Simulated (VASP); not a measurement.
# Y2C (R-3m) in VASP: single point with r2SCAN

Aim: the single point of Y2C with r2SCAN.

All numbers are computed with VASP 6.6.1; they aren't measurements. Logs are shortened: lines on timing, memory, paths and dates and some standing lists are left out, and cuts for length are marked.

## 1. Starting point

The structure is trigonal, space group R-3m (No. 166). Conventional cell: a = 3.620 Å, b = 3.620 Å, c = 18.351 Å, α = 90.00°, β = 90.00°, γ = 120.00°. Y (site symmetry 3m) is surrounded by 3 C at 2.48 Å. C (site symmetry -3m) is surrounded by 6 Y at 2.48 Å.

The cell comes from a database or a generator and needn't be the stable form of this composition.

## 2. Single point, r2SCAN

Contents of POSCAR:

```
Y2C
1.0
    1.8101330064      1.0450807785      6.1169218509
   -1.8101330064      1.0450807785      6.1169218509
    0.0000000000     -2.0901615570      6.1169218509
Y C
2 1
Direct
    0.7397458200      0.7397458200      0.7397458200
    0.2602541800      0.2602541800      0.2602541800
    0.0000000000      0.0000000000      0.0000000000
```

Contents of INCAR.step1:

```
ALGO = Normal
EDIFF = 1E-4
ENCUT = 520
GGA = PE
ISMEAR = 0
LASPH = T
LCHARG = F
LREAL = F
LWAVE = T
NBANDS = 20
NELM = 100
PREC = Accurate
SIGMA = 0.1
```

Contents of INCAR.step2:

```
ALGO = Normal
EDIFF = 1E-6
ENCUT = 520
ISIF = 2
ISMEAR = 0
ISTART = 1
LASPH = T
LCHARG = F
LMIXTAU = T
LREAL = F
LWAVE = F
METAGGA = R2SCAN
NBANDS = 20
NELM = 100
PREC = Accurate
SIGMA = 0.1
```

Contents of KPOINTS:

```
k-points
0
Gamma
  6 6 6
```

Potentials or basis: VASP PAW PBE potentials, release 64 (Y_sv, C).

The run is started by

```
$ cat potpaw_PBE.64/Y_sv/POTCAR potpaw_PBE.64/C/POTCAR > POTCAR
$ cp INCAR.step1 INCAR
$ mpirun -np 1 vasp_std > vasp.out
$ cp INCAR.step2 INCAR
$ mpirun -np 1 vasp_std > vasp.out
```

OUTCAR:

```text
EDIFF = 1E-6
   ENCUT = 520
   ISIF = 2
   ISMEAR = 0
   ISTART = 1
   LASPH = T
   LREAL = F
   METAGGA = R2SCAN
   NELM = 100
   PREC = Accurate

 ion  position               nearest neighbor table
   1  0.740  0.740  0.740-   3 2.48   3 2.48   3 2.48   2 3.40   2 3.40   2 3.40   2 4.02   2 4.02
                             2 4.02
   2  0.260  0.260  0.260-   3 2.48   3 2.48   3 2.48   1 3.40   1 3.40   1 3.40   1 4.02   1 4.02
                             1 4.02
   3  0.000  0.000  0.000-   1 2.48   2 2.48   1 2.48   1 2.48   2 2.48   2 2.48

  LATTYP: Found a trigonal (rhomboedric) cell.
 ALAT       =     6.4641711197
 COS(alpha) =     0.8431713943

  Lattice vectors:

 A1 = (   1.8101330064,   1.0450807785,   6.1169218509)
 A2 = (  -1.8101330064,   1.0450807785,   6.1169218509)
 A3 = (   0.0000000000,  -2.0901615570,   6.1169218509)

Analysis of symmetry for initial positions (statically):
=====================================================================
 Subroutine PRICEL returns:
 Original cell was already a primitive cell.

 Routine SETGRP: Setting up the symmetry group for a
 trigonal (rhombohedral) supercell.

 Subroutine GETGRP returns: Found 12 space group operations
 (whereof 12 operations were pure point group operations)
 out of a pool of 12 trial point group operations.

The static configuration has the point symmetry D_3d.

Analysis of symmetry for dynamics (positions and initial velocities):
=====================================================================
 Subroutine PRICEL returns:
 Original cell was already a primitive cell.

 Routine SETGRP: Setting up the symmetry group for a
 trigonal (rhombohedral) supercell.

 Subroutine GETGRP returns: Found 12 space group operations
 (whereof 12 operations were pure point group operations)
 out of a pool of 12 trial point group operations.

The dynamic configuration has the point symmetry D_3d.

 Subroutine INISYM returns: Found 12 space group operations
 (whereof 12 operations are pure point group operations),
 and found     1 'primitive' translations

----------------------------------------------------------------------------------------

                                     Primitive cell

  volume of cell :      69.4296

  direct lattice vectors                    reciprocal lattice vectors
     1.810133006  1.045080779  6.116921851     0.276222796  0.159477306  0.054493639
    -1.810133006  1.045080779  6.116921851    -0.276222796  0.159477306  0.054493639
     0.000000000 -2.090161557  6.116921851     0.000000000 -0.318954611  0.054493639

  length of vectors
     6.464171120  6.464171120  6.464171120     0.323576267  0.323576267  0.323576267

  position of ions in fractional coordinates (direct lattice)
     0.739745820  0.739745820  0.739745820
     0.260254180  0.260254180  0.260254180
     0.000000000  0.000000000  0.000000000

  ion indices of the primitive-cell ions
   primitive index   ion index
                 1           1
                 2           2
                 3           3

----------------------------------------------------------------------------------------

 KPOINTS: k-points

Automatic generation of k-mesh.
 Grid dimensions read from file:
 generate k-points for:    6    6    6

 Generating k-lattice:

  Cartesian coordinates                     Fractional coordinates (reciprocal lattice)
     0.046037133  0.026579551  0.009082273     0.166666667 -0.000000000  0.000000000
    -0.046037133  0.026579551  0.009082273    -0.000000000  0.166666667  0.000000000
     0.000000000 -0.053159102  0.009082273     0.000000000  0.000000000  0.166666667

  Length of vectors
     0.053929378  0.053929378  0.053929378

  Shift w.r.t. Gamma in fractional coordinates (k-lattice)
     0.000000000  0.000000000  0.000000000

 Subroutine IBZKPT returns following result:
 ===========================================

 Found     32 irreducible k-points:

 Following reciprocal coordinates:
            Coordinates               Weight
  0.000000  0.000000  0.000000      1.000000
  0.166667 -0.000000  0.000000      6.000000
  0.333333 -0.000000  0.000000      6.000000
  0.500000  0.000000  0.000000      3.000000
  0.166667  0.166667  0.000000      6.000000
  0.333333  0.166667  0.000000     12.000000
[... 16 lines left out ...]
  0.500000  0.500000  0.166667      6.000000
 -0.333333  0.500000  0.166667     12.000000
 [... further k-points ...]
   k-points           NKPTS =     32   k-points in BZ     NKDIM =     32   number of bands    NBANDS=     20
   number of dos      NEDOS =    301   number of ions     NIONS =      3
   total plane-waves  NPLWV = 110592
   dimension x,y,z NGX =    48 NGY =   48 NGZ =   48
   dimension x,y,z NGXF=    96 NGYF=   96 NGZF=   96
   ions per type =               2   1
   NGX,Y,Z   is equivalent  to a cutoff of  12.34, 12.34, 12.34 a.u.
   NGXF,Y,Z  is equivalent  to a cutoff of  24.69, 24.69, 24.69 a.u.
 SYSTEM =  unknown system
   PREC   = accura    normal or accurate (medium, high low for compatibility)
   ISTART =      1    job   : 0-new  1-cont  2-samecut
   ICHARG =      0    charge: 1-file 2-atom 10-const
   ISPIN  =      1    spin polarized calculation?
   LNONCOLLINEAR =      F non collinear calculations
   LSORBIT =      F    spin-orbit coupling
   LASPH  =      T    aspherical Exc in radial PAW
   ENCUT  =  520.0 eV  38.22 Ry    6.18 a.u.  12.02 12.02 12.02*2*pi/ulx,y,z
   NELM   =    100;   NELMIN=  2; NELMDL=  0     # of ELM steps
   EDIFF  = 0.1E-05   stopping-criterion for ELM
   LREAL  =      F    real-space projection
   EDIFFG = 0.1E-04   stopping-criterion for IOM
   NSW    =      0    number of steps for IOM
   IBRION =     -1    ionic relax: 0-MD 1-quasi-New 2-CG
   NFREE  =      0    steps in history (QN), initial steepest desc. (CG)
   ISIF   =      2    stress and relaxation
   ISYM   =      2    0-nonsym 1-usesym 2-fastsym
   POTIM  = 0.5000    time-step for ionic-motion
   TEBEG  =    0.0;   TEEND  =   0.0 temperature during run
   PSTRESS=    0.0 pullay stress
   NELECT =      26.0000    total number of electrons
   NUPDOWN=      -1.0000    fix difference up-down
   EMIN   =  10.00;   EMAX   =-10.00  energy-range for DOS
   EFERMI =   0.00;   METHOD = LEGACY
   ISMEAR =     0;   SIGMA  =   0.10  broadening in eV -4-tet -1-fermi 0-gaus
   EFERMI_NEDOS =   21; number of points for ismear=-14 and -15
   IALGO  =     38    algorithm
   IMIX   =      4    mixing-type and parameters
     AMIX     =   0.40;   BMIX     =  1.00
     AMIX_MAG =   1.60;   BMIX_MAG =  1.00
  volume/ion in A,a.u.               =      23.14       156.18
  Fermi-wavevector in a.u.,A,eV,Ry     =   1.180007  2.229889 18.944964  1.392416
  Thomas-Fermi vector in A             =   2.316307
   LORBIT       =      0    0 simple, 1 ext, 2 COOP (PROOUT), +10 PAW based schemes
   METAGGA = R2SCAN    functional components
   LHFCALC =     F    Hartree Fock is set to
   AEXX    =    0.0000 exact exchange contribution
   IVDW    =     0    specifies the selected vdW correction
   LEPSILON=     F    determine dielectric tensor
   LRPA    =     F    only Hartree local field effects (RPA)
 non-spin polarized calculation
 Gauss-broadening in eV      SIGMA  =   0.10
  energy-cutoff  :      520.00
  volume of cell :       69.43
 maximum number of plane-waves:      1895
   NGX = 25   NGY = 25   NGZ = 25

 number of electron      26.0000000 magnetization

 Free energy of the ion-electron system (eV)
  ---------------------------------------------------
  ext. energy  EPLUGINS =         0.00000000
  ---------------------------------------------------
  free energy    TOTEN  =       -51.82362834 eV

  energy without entropy =      -51.81363716  energy(sigma->0) =      -51.81863275

 E-fermi :   3.3516     XC(G=0): -10.3432

 val. band max:        3.3267015363   @ k =   0.5000   0.3333   0.0000
 cond. band min:       3.4114413047   @ k =  -0.3333   0.3333   0.0000
 fundamental gap:      0.0847397683
 Fermi energy:         3.3516445346

 k-point     1 :       0.0000    0.0000    0.0000
  band No.  band energies     occupation
      1     -40.3414      2.00000
      2     -40.2640      2.00000
      3     -20.0361      2.00000
      4     -19.5078      2.00000
      5     -19.5078      2.00000
      6     -19.4368      2.00000
[... 12 lines left out ...]
     19       7.7668      0.00000
     20       8.4472      0.00000

 k-point     2 :       0.1667   -0.0000    0.0000
  band No.  band energies     occupation
      1     -40.3257      2.00000
      2     -40.2580      2.00000
      3     -19.9934      2.00000
      4     -19.6374      2.00000
      5     -19.5441      2.00000
      6     -19.5417      2.00000
[... 12 lines left out ...]
     19       7.8481      0.00000
     20       8.6914      0.00000

 k-point     3 :       0.3333   -0.0000    0.0000
  band No.  band energies     occupation
      1     -40.2911      2.00000
      2     -40.2488      2.00000
      3     -19.9680      2.00000
      4     -19.8546      2.00000
      5     -19.6783      2.00000
      6     -19.6112      2.00000
[... 12 lines left out ...]
     19       8.3839      0.00000
     20       8.5795      0.00000

 k-point     4 :       0.5000    0.0000    0.0000
  band No.  band energies     occupation
      1     -40.2689      2.00000
      2     -40.2491      2.00000
      3     -20.0448      2.00000
      4     -19.9331      2.00000
      5     -19.6431      2.00000
      6     -19.6400      2.00000
[... 429 lines left out ...]
 k-point    23 :       0.5000    0.5000    0.1667
  band No.  band energies     occupation
      1     -40.2887      2.00000
      2     -40.2512      2.00000
      3     -19.9922      2.00000
      4     -19.8893      2.00000
      5     -19.6243      2.00000
      6     -19.6136      2.00000
[... 12 lines left out ...]
     19       8.4842      0.00000
     20       9.0306      0.00000

 k-point    24 :      -0.3333    0.5000    0.1667
  band No.  band energies     occupation
      1     -40.2697      2.00000
      2     -40.2482      2.00000
      3     -20.0219      2.00000
      4     -19.9206      2.00000
      5     -19.7278      2.00000
      6     -19.6127      2.00000
[... 12 lines left out ...]
     19       8.8940      0.00000
     20       9.1360      0.00000

 [... further k-points ...]

------------------------ aborting loop because EDIFF is reached ----------------------------------------

  FORCE on cell =-STRESS in cart. coord.  units (eV):
  Direction    XX          YY          ZZ          XY          YZ          ZX
  --------------------------------------------------------------------------------------
  -------------------------------------------------------------------------------------
  Total        0.1052962      0.1052962      0.4092674      0.0000000      0.0000000      0.0000000
  in kB        2.4298466      2.4298466      9.4443736      0.0000000      0.0000000      0.0000000
  external PRESSURE =       4.7680222 kB  Pullay stress =       0.0000000 kB

 VOLUME and BASIS-vectors are now :
 -----------------------------------------------------------------------------
  energy-cutoff  :      520.00
  volume of cell :       69.43
      direct lattice vectors                 reciprocal lattice vectors
     1.810133006  1.045080779  6.116921851     0.276222796  0.159477306  0.054493639
    -1.810133006  1.045080779  6.116921851    -0.276222796  0.159477306  0.054493639
     0.000000000 -2.090161557  6.116921851     0.000000000 -0.318954611  0.054493639

 POSITION                                       TOTAL-FORCE (eV/Angst)
 -----------------------------------------------------------------------------------
      0.00000      0.00000     13.57490        -0.000000     -0.000000      0.168339
      0.00000      0.00000      4.77586        -0.000000      0.000000     -0.168339
      0.00000      0.00000      0.00000         0.000000     -0.000000      0.000000
 -----------------------------------------------------------------------------------
    total drift:                                0.000000      0.000000     -0.000000

  FREE ENERGIE OF THE ION-ELECTRON SYSTEM (eV)
  ---------------------------------------------------
  free  energy   TOTEN  =       -51.8236283399 eV

  energy  without entropy=      -51.8136371608  energy(sigma->0) =      -51.81863275
```

Wall time 7.6 min (1 thread of Intel Xeon Platinum 8559C (Emerald Rapids), shared host); peak memory 0.4 GiB.

What came out:

| Property | Result |
| --- | --- |
| Free energy | -51.8236 eV |
| Pressure | 0.5 GPa |
| Largest force | 0.168 eV/Å |
| Band gap on the k mesh | none (metal or under the smearing width) |

Forces in eV/Å, atoms in the order of the input:
```
Y    0.000  0.000  0.168
Y    0.000  0.000 -0.168
C    0.000  0.000  0.000
```

Levels at points of the mesh, in eV from the Fermi level:
```tsv
k point	band 11	band 12	band 13	band 14	band 15	band 16
(0.00, 0.00, 0.00)	-2.15	-1.58	-1.58	2.30	2.30	2.41
(0.50, 0.00, 0.00)	-1.74	-1.39	-0.20	-0.12	0.90	3.75
(0.50, 0.50, 0.00)	-1.64	-1.47	-0.36	-0.08	1.38	3.78
(0.50, 0.50, 0.50)	-1.52	-1.52	-0.86	1.18	2.48	2.48
```

Caveat: the PAW data sets were made with another functional, which shifts forces and pressure a little.
